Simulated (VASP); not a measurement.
# Li3Ga2 (R-3m) in VASP: single point with r2SCAN

Aim: the single point of Li3Ga2 with r2SCAN.

Everything below comes from runs of VASP 6.6.1. Logs are shortened: lines on timing, memory, paths and dates and some standing lists are left out, and cuts for length are marked.

## (1) The cell of the first run

Symmetry: R-3m, No. 166, trigonal system. Conventional cell: a = 4.324 Å, b = 4.324 Å, c = 13.788 Å, α = 90.00°, β = 90.00°, γ = 120.00°. Within 3.5 Å of Li (site symmetry 3m) lie 7 Ga at 2.65 to 3.06 Å and 7 Li at 2.65 to 3.17 Å. Within 3.5 Å of Li (site symmetry -3m) lie 6 Li at 2.68 Å and 8 Ga at 2.74 to 3.11 Å. Ga (site symmetry 3m) has 11 Li at 2.65 to 3.11 Å and 3 Ga at 2.65 Å within 3.5 Å.

## (2) Single point, r2SCAN

Input file POSCAR:

```
Li3Ga2
1.0
    2.1620479679      1.2482589763      4.5961496819
   -2.1620479679      1.2482589763      4.5961496819
    0.0000000000     -2.4965179525      4.5961496819
Li Ga
3 2
Direct
    0.5960164108      0.5960164108      0.5960164108
    0.4039835892      0.4039835892      0.4039835892
    1.0000000000      0.0000000000      0.0000000000
    0.1987174833      0.1987174833      0.1987174833
    0.8012825167      0.8012825167      0.8012825167
```

Input file INCAR.step1:

```
SYSTEM = Li3Ga2
  PREC = Accurate
  ENCUT = 520
  ISMEAR = -1
  SIGMA = 0.05
  LREAL = .FALSE.
  LASPH = .TRUE.
  NELM = 60
  NBANDS = 26
  GGA = PE
  ALGO = Normal
  EDIFF = 1E-4
  LWAVE = .TRUE.
  LCHARG = .FALSE.
```

Input file INCAR.step2:

```
SYSTEM = Li3Ga2
  PREC = Accurate
  ENCUT = 520
  EDIFF = 1E-6
  ISMEAR = -1
  SIGMA = 0.05
  LREAL = .FALSE.
  LASPH = .TRUE.
  NELM = 60
  ALGO = Normal
  ISIF = 2
  LWAVE = .FALSE.
  LCHARG = .FALSE.
  METAGGA = R2SCAN
  LMIXTAU = .TRUE.
  NBANDS = 26
  ISTART = 1
```

Input file KPOINTS:

```
regular mesh
0
G
  11 11 11
  0 0 0
```

Potentials or basis: VASP PAW PBE potentials, release 64 (Li_sv, Ga_d).

Command:

```sh
$ cat potpaw_PBE.64/Li_sv/POTCAR potpaw_PBE.64/Ga_d/POTCAR > POTCAR
$ cp INCAR.step1 INCAR
$ mpirun -np 1 vasp_std > vasp.out
$ cp INCAR.step2 INCAR
$ mpirun -np 1 vasp_std > vasp.out
```

OUTCAR:

```text
SYSTEM = Li3Ga2
   PREC = Accurate
   ENCUT = 520
   EDIFF = 1E-6
   ISMEAR = -1
   LREAL = .FALSE.
   LASPH = .TRUE.
   NELM = 60
   ISIF = 2
   METAGGA = R2SCAN
   ISTART = 1

 ion  position               nearest neighbor table
   1  0.596  0.596  0.596-   4 2.65   4 2.65   4 2.65
   2  0.404  0.404  0.404-   5 2.65   5 2.65   5 2.65
   3  0.000  0.000  0.000-   4 2.74   5 2.74
   4  0.199  0.199  0.199-   1 2.65   1 2.65   1 2.65   5 2.65   5 2.65   5 2.65   3 2.74
   5  0.801  0.801  0.801-   2 2.65   2 2.65   2 2.65   4 2.65   4 2.65   4 2.65   3 2.74

  LATTYP: Found a trigonal (rhomboedric) cell.
 ALAT       =     5.2304104797
 COS(alpha) =     0.6582652847

  Lattice vectors:

 A1 = (   2.1620479679,   1.2482589763,   4.5961496819)
 A2 = (  -2.1620479679,   1.2482589763,   4.5961496819)
 A3 = (   0.0000000000,  -2.4965179525,   4.5961496819)

Analysis of symmetry for initial positions (statically):
=====================================================================
 Subroutine PRICEL returns:
 Original cell was already a primitive cell.

 Routine SETGRP: Setting up the symmetry group for a
 trigonal (rhombohedral) supercell.

 Subroutine GETGRP returns: Found 12 space group operations
 (whereof 12 operations were pure point group operations)
 out of a pool of 12 trial point group operations.

The static configuration has the point symmetry D_3d.

Analysis of symmetry for dynamics (positions and initial velocities):
=====================================================================
 Subroutine PRICEL returns:
 Original cell was already a primitive cell.

 Routine SETGRP: Setting up the symmetry group for a
 trigonal (rhombohedral) supercell.

 Subroutine GETGRP returns: Found 12 space group operations
 (whereof 12 operations were pure point group operations)
 out of a pool of 12 trial point group operations.

The dynamic configuration has the point symmetry D_3d.

 Subroutine INISYM returns: Found 12 space group operations
 (whereof 12 operations are pure point group operations),
 and found     1 'primitive' translations

----------------------------------------------------------------------------------------

                                     Primitive cell

[... 92 lines left out ...]
   LSORBIT =      F    spin-orbit coupling
   LASPH  =      T    aspherical Exc in radial PAW
   ENCUT  =  520.0 eV  38.22 Ry    6.18 a.u.   9.73  9.73  9.73*2*pi/ulx,y,z
   NELM   =     60;   NELMIN=  2; NELMDL=  0     # of ELM steps
   EDIFF  = 0.1E-05   stopping-criterion for ELM
   LREAL  =      F    real-space projection
   EDIFFG = 0.1E-04   stopping-criterion for IOM
   NSW    =      0    number of steps for IOM
   IBRION =     -1    ionic relax: 0-MD 1-quasi-New 2-CG
   NFREE  =      0    steps in history (QN), initial steepest desc. (CG)
   ISIF   =      2    stress and relaxation
   ISYM   =      2    0-nonsym 1-usesym 2-fastsym
   POTIM  = 0.5000    time-step for ionic-motion
   TEBEG  =    0.0;   TEEND  =   0.0 temperature during run
   PSTRESS=    0.0 pullay stress
   NELECT =      35.0000    total number of electrons
   NUPDOWN=      -1.0000    fix difference up-down
   EMIN   =  10.00;   EMAX   =-10.00  energy-range for DOS
   EFERMI =   0.00;   METHOD = LEGACY
   ISMEAR =    -1;   SIGMA  =   0.05  broadening in eV -4-tet -1-fermi 0-gaus
   EFERMI_NEDOS =   21; number of points for ismear=-14 and -15
   IALGO  =     38    algorithm
   IMIX   =      4    mixing-type and parameters
     AMIX     =   0.40;   BMIX     =  1.00
     AMIX_MAG =   1.60;   BMIX_MAG =  1.00
  volume/ion in A,a.u.               =      14.88       100.45
  Fermi-wavevector in a.u.,A,eV,Ry     =   1.273090  2.405791 22.051746  1.620758
  Thomas-Fermi vector in A             =   2.405932
   LORBIT       =      0    0 simple, 1 ext, 2 COOP (PROOUT), +10 PAW based schemes
   METAGGA = R2SCAN    functional components
   LHFCALC =     F    Hartree Fock is set to
   AEXX    =    0.0000 exact exchange contribution
   IVDW    =     0    specifies the selected vdW correction
   LEPSILON=     F    determine dielectric tensor
   LRPA    =     F    only Hartree local field effects (RPA)
 non-spin polarized calculation
  energy-cutoff  :      520.00
  volume of cell :       74.42
 maximum number of plane-waves:      2023
   NGX = 19   NGY = 19   NGZ = 19

 number of electron      35.0000004 magnetization

 Free energy of the ion-electron system (eV)
  ---------------------------------------------------
  ext. energy  EPLUGINS =         0.00000000
  ---------------------------------------------------
  free energy    TOTEN  =       -31.88948091 eV

  energy without entropy =      -31.88297467  energy(sigma->0) =      -31.88622779

 E-fermi :   3.8769     XC(G=0): -10.4406

 val. band max:        3.8669771473   @ k =   0.2727   0.1818   0.0000
 cond. band min:       3.8856334580   @ k =  -0.3636   0.4545   0.1818
 fundamental gap:      0.0186563107
 Fermi energy:         3.8769353593

 k-point     1 :       0.0000    0.0000    0.0000
  band No.  band energies     occupation
      1     -44.2984      2.00000
      2     -43.9867      2.00000
      3     -43.9679      2.00000
      4     -11.3642      2.00000
      5     -11.3642      2.00000
      6     -11.3016      2.00000
[... 685 lines left out ...]
     25      12.0449      0.00000
     26      12.8961      0.00000

 [... further k-points ...]

------------------------ aborting loop because EDIFF is reached ----------------------------------------

  FORCE on cell =-STRESS in cart. coord.  units (eV):
  Direction    XX          YY          ZZ          XY          YZ          ZX
  --------------------------------------------------------------------------------------
  -------------------------------------------------------------------------------------
  Total       -0.1184718     -0.1184718     -0.1904503      0.0000000     -0.0000000      0.0000000
  in kB       -2.5504105     -2.5504105     -4.0999342      0.0000000     -0.0000000      0.0000000
  external PRESSURE =      -3.0669184 kB  Pullay stress =       0.0000000 kB

 VOLUME and BASIS-vectors are now :
 -----------------------------------------------------------------------------
  energy-cutoff  :      520.00
  volume of cell :       74.42
      direct lattice vectors                 reciprocal lattice vectors
     2.162047968  1.248258976  4.596149682     0.231262214  0.133519302  0.072524473
    -2.162047968  1.248258976  4.596149682    -0.231262214  0.133519302  0.072524473
     0.000000000 -2.496517953  4.596149682     0.000000000 -0.267038603  0.072524473

 POSITION                                       TOTAL-FORCE (eV/Angst)
 -----------------------------------------------------------------------------------
      0.00000      0.00000      8.21814         0.000000     -0.000000     -0.001656
      0.00000      0.00000      5.57031         0.000000      0.000000      0.001656
      0.00000      0.00000      0.00000         0.000000      0.000000      0.000000
      0.00000      0.00000      2.74001         0.000000      0.000000      0.020652
      0.00000      0.00000     11.04844         0.000000     -0.000000     -0.020652
 -----------------------------------------------------------------------------------
    total drift:                               -0.000000      0.000000     -0.000000

  FREE ENERGIE OF THE ION-ELECTRON SYSTEM (eV)
  ---------------------------------------------------
  free  energy   TOTEN  =       -31.8894809149 eV

  energy  without entropy=      -31.8829746720  energy(sigma->0) =      -31.88622779
```

OSZICAR.step1:

```text
N       E                     dE             d eps       ncg     rms          rms(c)
DAV:   1     0.211611483785E+03    0.21161E+03   -0.15938E+04  7640   0.198E+03
DAV:   2     0.157352076885E+02   -0.19588E+03   -0.18955E+03  8032   0.433E+02
DAV:   3    -0.104476130737E+02   -0.26183E+02   -0.25906E+02 11670   0.115E+02
DAV:   4    -0.131777994163E+02   -0.27302E+01   -0.26846E+01 12666   0.299E+01
DAV:   5    -0.133387354364E+02   -0.16094E+00   -0.16078E+00 10830   0.573E+00    0.225E+00
DAV:   6    -0.131998110910E+02    0.13892E+00   -0.36560E-01 10396   0.761E+00    0.109E+00
DAV:   7    -0.131806980891E+02    0.19113E-01   -0.39946E-02 11400   0.186E+00    0.381E-01
DAV:   8    -0.131772216538E+02    0.34764E-02   -0.74658E-03 12318   0.814E-01    0.571E-02
DAV:   9    -0.131772801388E+02   -0.58485E-04   -0.90979E-04 10920   0.225E-01
   1 F= -.13177280E+02 E0= -.13173657E+02  d E =-.724548E-02
```

It took 24 min on 1 thread of Intel Xeon Platinum 8488C (Sapphire Rapids), shared host; peak memory 0.41 GiB.

Results:

```
Free energy            : -31.8895 eV
Largest force          : 0.021 eV/Å
Band gap on the k mesh : zero (an odd number of electrons rules out a gap without spin polarisation)
```

Forces in eV/Å, atoms in the order of the input:
```
Li   0.000  0.000 -0.002
Li   0.000  0.000  0.002
Li   0.000  0.000  0.000
Ga   0.000  0.000  0.021
Ga   0.000  0.000 -0.021
```

Caveat: the cutoff is under 1.25 times the usual one of these potentials, so pressure, stress and relaxed cells hold a basis-set (Pulay) error; the PAW data sets were made with another functional, which shifts forces and pressure a little.
